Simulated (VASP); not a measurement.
LaSi2Ru3, 6 atoms in the cell. The typed cell holds 6 atoms: a = 5.799 Å, b = 5.799 Å, c = 3.492 Å, α = 90.00°, β = 90.00°, γ = 120.00°. The cell comes from a database or a generator and needn't be the stable form of this composition. The cell isn't the ideal one: atoms moved at random, drawn with an rms of 0.05 Å.

```yaml
Program: VASP 6.6.1
Task: single point
Functional: PBE
Potentials_or_basis: VASP PAW PBE potentials, release 64 (La, Ru_pv, Si)
Cutoff: 520 eV
k_mesh: 6 × 6 × 8
Occupations: fermi-dirac, width 0.05 eV
Spin: no spin polarisation
Further_INCAR_settings: ALGO = Normal; EDIFF = 1e-07; NBANDS = 40
```

Potentials or basis: VASP PAW PBE potentials, release 64 (La, Ru_pv, Si).

Run with:

```sh
$ cat potpaw_PBE.64/La/POTCAR potpaw_PBE.64/Ru_pv/POTCAR potpaw_PBE.64/Si/POTCAR > POTCAR
$ mpirun -np 1 vasp_std > vasp.out
```

Hardware: 1 thread of Intel(R) Xeon(R) Platinum 8488C (Sapphire Rapids), on a shared host.

Question: Estimate the wall time of this run.

Answer: It took 11 min on 1 thread of Intel(R) Xeon(R) Platinum 8488C (Sapphire Rapids) (shared host), peak memory 0.66 GiB. Counts: scf iterations 18, k points 148.
